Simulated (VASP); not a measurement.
# TiAu (P-6m2) in VASP: notebook

Aim: see how the results for TiAu move with the level of theory and the settings. Levels: PBEsol+D3(BJ), BLYP+D3(BJ). Tasks: single point.

All numbers are computed with VASP 6.6.1; they aren't measurements. Logs are shortened: lines on timing, memory, paths and dates and some standing lists are left out, and cuts for length are marked.

### Step 1. The cell of the first run

It takes space group P-6m2 (No. 187, hexagonal). The conventional cell has a = 2.834 Å, b = 2.834 Å, c = 4.550 Å, α = 90.00°, β = 90.00°, γ = 120.00°. Within 3.7 Å of Ti (site symmetry -6m2) lie 6 Au at 2.80 Å and 6 Ti at 2.83 Å. Within 3.7 Å of Au (site symmetry -6m2) lie 6 Ti at 2.80 Å and 6 Au at 2.83 Å.

### Step 2. Single point, PBEsol+D3(BJ)

File INCAR:

```
PREC = Accurate
ENCUT = 520
EDIFF = 1E-6
ISMEAR = 1
SIGMA = 0.1
LREAL = F
LASPH = T
NELM = 60
ALGO = Normal
ISIF = 2
LWAVE = F
LCHARG = F
GGA = PS
IVDW = 12
NBANDS = 18
```

File KPOINTS:

```
regular mesh
0
Gamma
  13 13 7
```

File POSCAR:

```
TiAu
1.0
    2.8342599067      0.0000000000      0.0000000000
   -1.4171299534      2.4545410801      0.0000000000
    0.0000000000      0.0000000000      4.5504554715
Ti Au
1 1
Direct
    0.0000000000      0.0000000000      0.0000000000
    0.3333333333      0.6666666667      0.5000000000
```

Potentials or basis: VASP PAW PBE potentials, release 64 (Ti_sv, Au).

The run is started by

```
cat potpaw_PBE.64/Ti_sv/POTCAR potpaw_PBE.64/Au/POTCAR > POTCAR
mpirun -np 1 vasp_std > vasp.out
```

OUTCAR:

```text
PREC = Accurate
   ENCUT = 520
   EDIFF = 1E-6
   ISMEAR = 1
   LREAL = F
   LASPH = T
   NELM = 60
   ISIF = 2
   GGA = PS
   IVDW = 12
 IVDW          = 12

 ion  position               nearest neighbor table
   1  0.000  0.000  0.000-   2 2.80   2 2.80   2 2.80   2 2.80   2 2.80   2 2.80
   2  0.333  0.667  0.500-   1 2.80   1 2.80   1 2.80   1 2.80   1 2.80   1 2.80

  LATTYP: Found a hexagonal cell.
 ALAT       =     2.8342599067
 C/A-ratio  =     1.6055180616

  Lattice vectors:

 A1 = (   2.8342599067,   0.0000000000,   0.0000000000)
 A2 = (  -1.4171299534,   2.4545410801,   0.0000000000)
 A3 = (   0.0000000000,   0.0000000000,   4.5504554715)

Analysis of symmetry for initial positions (statically):
=====================================================================
 Subroutine PRICEL returns:
 Original cell was already a primitive cell.

 Routine SETGRP: Setting up the symmetry group for a
 hexagonal supercell.

 Subroutine GETGRP returns: Found 12 space group operations
 (whereof 12 operations were pure point group operations)
 out of a pool of 24 trial point group operations.

The static configuration has the point symmetry D_3h.

Analysis of symmetry for dynamics (positions and initial velocities):
=====================================================================
 Subroutine PRICEL returns:
 Original cell was already a primitive cell.

 Routine SETGRP: Setting up the symmetry group for a
 hexagonal supercell.

 Subroutine GETGRP returns: Found 12 space group operations
 (whereof 12 operations were pure point group operations)
 out of a pool of 24 trial point group operations.

The dynamic configuration has the point symmetry D_3h.

 Subroutine INISYM returns: Found 12 space group operations
 (whereof 12 operations are pure point group operations),
 and found     1 'primitive' translations

----------------------------------------------------------------------------------------

                                     Primitive cell

  volume of cell :      31.6566

  direct lattice vectors                    reciprocal lattice vectors
     2.834259907  0.000000000  0.000000000     0.352825793  0.203704067  0.000000000
    -1.417129953  2.454541080  0.000000000     0.000000000  0.407408133  0.000000000
     0.000000000  0.000000000  4.550455472     0.000000000  0.000000000  0.219758221

  length of vectors
     2.834259907  2.834259907  4.550455472     0.407408133  0.407408133  0.219758221

  position of ions in fractional coordinates (direct lattice)
     0.000000000  0.000000000  0.000000000
     0.333333333  0.666666667  0.500000000

[... 77 lines left out ...]
   LREAL  =      F    real-space projection
   EDIFFG = 0.1E-04   stopping-criterion for IOM
   NSW    =      0    number of steps for IOM
   IBRION =     -1    ionic relax: 0-MD 1-quasi-New 2-CG
   NFREE  =      0    steps in history (QN), initial steepest desc. (CG)
   ISIF   =      2    stress and relaxation
   ISYM   =      2    0-nonsym 1-usesym 2-fastsym
   POTIM  = 0.5000    time-step for ionic-motion
   TEBEG  =    0.0;   TEEND  =   0.0 temperature during run
   PSTRESS=    0.0 pullay stress
   NELECT =      23.0000    total number of electrons
   NUPDOWN=      -1.0000    fix difference up-down
   EMIN   =  10.00;   EMAX   =-10.00  energy-range for DOS
   EFERMI =   0.00;   METHOD = LEGACY
   ISMEAR =     1;   SIGMA  =   0.10  broadening in eV -4-tet -1-fermi 0-gaus
   EFERMI_NEDOS =   21; number of points for ismear=-14 and -15
   IALGO  =     38    algorithm
   IMIX   =      4    mixing-type and parameters
     AMIX     =   0.40;   BMIX     =  1.00
     AMIX_MAG =   1.60;   BMIX_MAG =  1.00
  volume/ion in A,a.u.               =      15.83       106.81
  Fermi-wavevector in a.u.,A,eV,Ry     =   1.471733  2.781173 29.470210  2.165999
  Thomas-Fermi vector in A             =   2.586833
   LORBIT       =      0    0 simple, 1 ext, 2 COOP (PROOUT), +10 PAW based schemes
   GGA     = PS    functional components
   LHFCALC =     F    Hartree Fock is set to
   AEXX    =    0.0000 exact exchange contribution
   IVDW    =    12    specifies the selected vdW correction
   LEPSILON=     F    determine dielectric tensor
   LRPA    =     F    only Hartree local field effects (RPA)
 non-spin polarized calculation
 Methfessel and Paxton  Order N= 1 SIGMA  =   0.10
  energy-cutoff  :      520.00
  volume of cell :       31.66
 maximum number of plane-waves:       865
 NGX is ok and might be reduce to    24
   NGX = 11   NGY = 11   NGZ = 17

 number of electron      23.0000005 magnetization

 Free energy of the ion-electron system (eV)
  ---------------------------------------------------
  ext. energy  EPLUGINS =         0.00000000
  ---------------------------------------------------
  free energy    TOTEN  =       -12.58655296 eV

  energy without entropy =      -12.58472342  energy(sigma->0) =      -12.58594311

 E-fermi :  10.1096     XC(G=0): -12.7133

 val. band max:       10.1006419412   @ k =   0.1538   0.1538   0.2857
 cond. band min:      10.1132003673   @ k =   0.3077   0.0769   0.2857
 fundamental gap:      0.0125584260
 Fermi energy:        10.1095527874

 k-point     1 :       0.0000    0.0000    0.0000
  band No.  band energies     occupation
      1     -46.4046      2.00000
      2     -22.8653      2.00000
      3     -22.3627      2.00000
      4     -22.3627      2.00000
      5       0.5964      2.00000
      6       3.4064      2.00000
[... 481 lines left out ...]
      5       1.4894      2.00000
      6       3.8136      2.00000
[... 10 lines left out ...]
     17      17.8980      0.00000
     18      23.9250      0.00000

 [... further k-points ...]

------------------------ aborting loop because EDIFF is reached ----------------------------------------

 Edisp (eV)   -1.33239

 E8    (eV) :    -0.9165

  FORCE on cell =-STRESS in cart. coord.  units (eV):
  Direction    XX          YY          ZZ          XY          YZ          ZX
  --------------------------------------------------------------------------------------
  -------------------------------------------------------------------------------------
  Total      -0.05577    -0.05577    -0.06279     0.00000     0.00000     0.00000
  in kB      -2.82264    -2.82264    -3.17790     0.00000     0.00000     0.00000
  external pressure =       -2.94 kB  Pullay stress =        0.00 kB

 VOLUME and BASIS-vectors are now :
 -----------------------------------------------------------------------------
  energy-cutoff  :      520.00
  volume of cell :       31.66
      direct lattice vectors                 reciprocal lattice vectors
     2.834259907  0.000000000  0.000000000     0.352825793  0.203704067  0.000000000
    -1.417129953  2.454541080  0.000000000     0.000000000  0.407408133  0.000000000
     0.000000000  0.000000000  4.550455472     0.000000000  0.000000000  0.219758221

 POSITION                                       TOTAL-FORCE (eV/Angst)
 -----------------------------------------------------------------------------------
      0.00000      0.00000      0.00000         0.000000      0.000000      0.000000
     -0.00000      1.63636      2.27523        -0.000000      0.000000      0.000000
 -----------------------------------------------------------------------------------
    total drift:                                0.000000     -0.000000     -0.000000

  FREE ENERGIE OF THE ION-ELECTRON SYSTEM (eV)
  ---------------------------------------------------
  free  energy   TOTEN  =       -13.9189472232 eV

  energy  without entropy=      -13.9171176777  energy(sigma->0) =      -13.91833737
```

Run time: 19 s. Hardware: 1 thread of Intel Xeon 6975P-C (Granite Rapids), shared host; peak memory 0.2 GiB.

Results:

```yaml
Free_energy: -13.9189 eV
Pressure: -0.3 GPa
Band_gap_on_the_k_mesh: zero (an odd number of electrons rules out a gap without spin polarisation)
Dispersion_energy_per_atom: -0.666 eV
```

Levels at points of the mesh, in eV from the Fermi level:
```
           k point  band 10  band 11  band 12  band 13  band 14  band 15
(0.00, 0.00, 0.00)    -3.80    -1.25    -0.39     0.99     0.99     2.69
```

Caveat: the PAW data sets were made with another functional, which shifts forces and pressure a little; spin-orbit coupling is left out, which moves the levels of the heavy elements.

### Step 3. Single point, BLYP+D3(BJ)

This run uses another cell than the first one, of 16.50 Å³/atom.

File INCAR:

```
  PREC = Accurate
  ENCUT = 520
  EDIFF = 1E-6
  ISMEAR = 1
  SIGMA = 0.1
  LREAL = False
  LASPH = True
  NELM = 100
  ALGO = Normal
  ISIF = 2
  LWAVE = False
  LCHARG = False
  GGA = B5
  ALDAX = 1.0
  AGGAX = 1.0
  AGGAC = 1.0
  ALDAC = 0.0
  IVDW = 12
  VDW_S6 = 1.0
  VDW_S8 = 2.6996
  VDW_A1 = 0.4298
  VDW_A2 = 4.2359
  NBANDS = 18
```

File KPOINTS:

```
Automatic mesh
0
Gamma
  13 13 7
```

File POSCAR:

```
TiAu
1.0
    2.9264864358      0.0000000000      0.0000000000
   -1.4632432179      2.5344115973      0.0000000000
    0.0000000000      0.0000000000      4.4504154545
Ti Au
1 1
Direct
    0.0000000000      0.0000000000      0.0000000000
    0.3333333333      0.6666666667      0.5000000000
```

Potentials or basis: VASP PAW PBE potentials, release 64 (Ti_sv, Au).

The run is started by

```
cat potpaw_PBE.64/Ti_sv/POTCAR potpaw_PBE.64/Au/POTCAR > POTCAR
mpirun -np 1 vasp_std > vasp.out
```

Run time: 25 s. Hardware: 1 thread of Intel Xeon 6975P-C (Granite Rapids), shared host; peak memory 0.2 GiB.

The run converged. Its results:

| Item | Value |
| --- | --- |
| Free energy | -12.4567 eV |
| Pressure | 0.4 GPa |
| Band gap on the k mesh | zero (an odd number of electrons rules out a gap without spin polarisation) |
| Dispersion energy per atom | -1.536 eV |

Stress tensor (GPa, compression positive):
```
0.30 0.00 0.00
0.00 0.30 0.00
0.00 0.00 0.69
```

Levels at points of the mesh, in eV from the Fermi level:
| k point | band 9 | band 10 | band 11 | band 12 | band 13 | band 14 | band 15 | band 16 |
| --- | --- | --- | --- | --- | --- | --- | --- | --- |
| (0.00, 0.00, 0.00) | -4.04 | -4.04 | -0.98 | 0.29 | 0.78 | 0.78 | 2.25 | 2.25 |

Caveat: the dispersion term is far too large for a dense solid, which distorts pressure and volume; the PAW data sets were made with another functional, which shifts forces and pressure a little; spin-orbit coupling is left out, which moves the levels of the heavy elements.
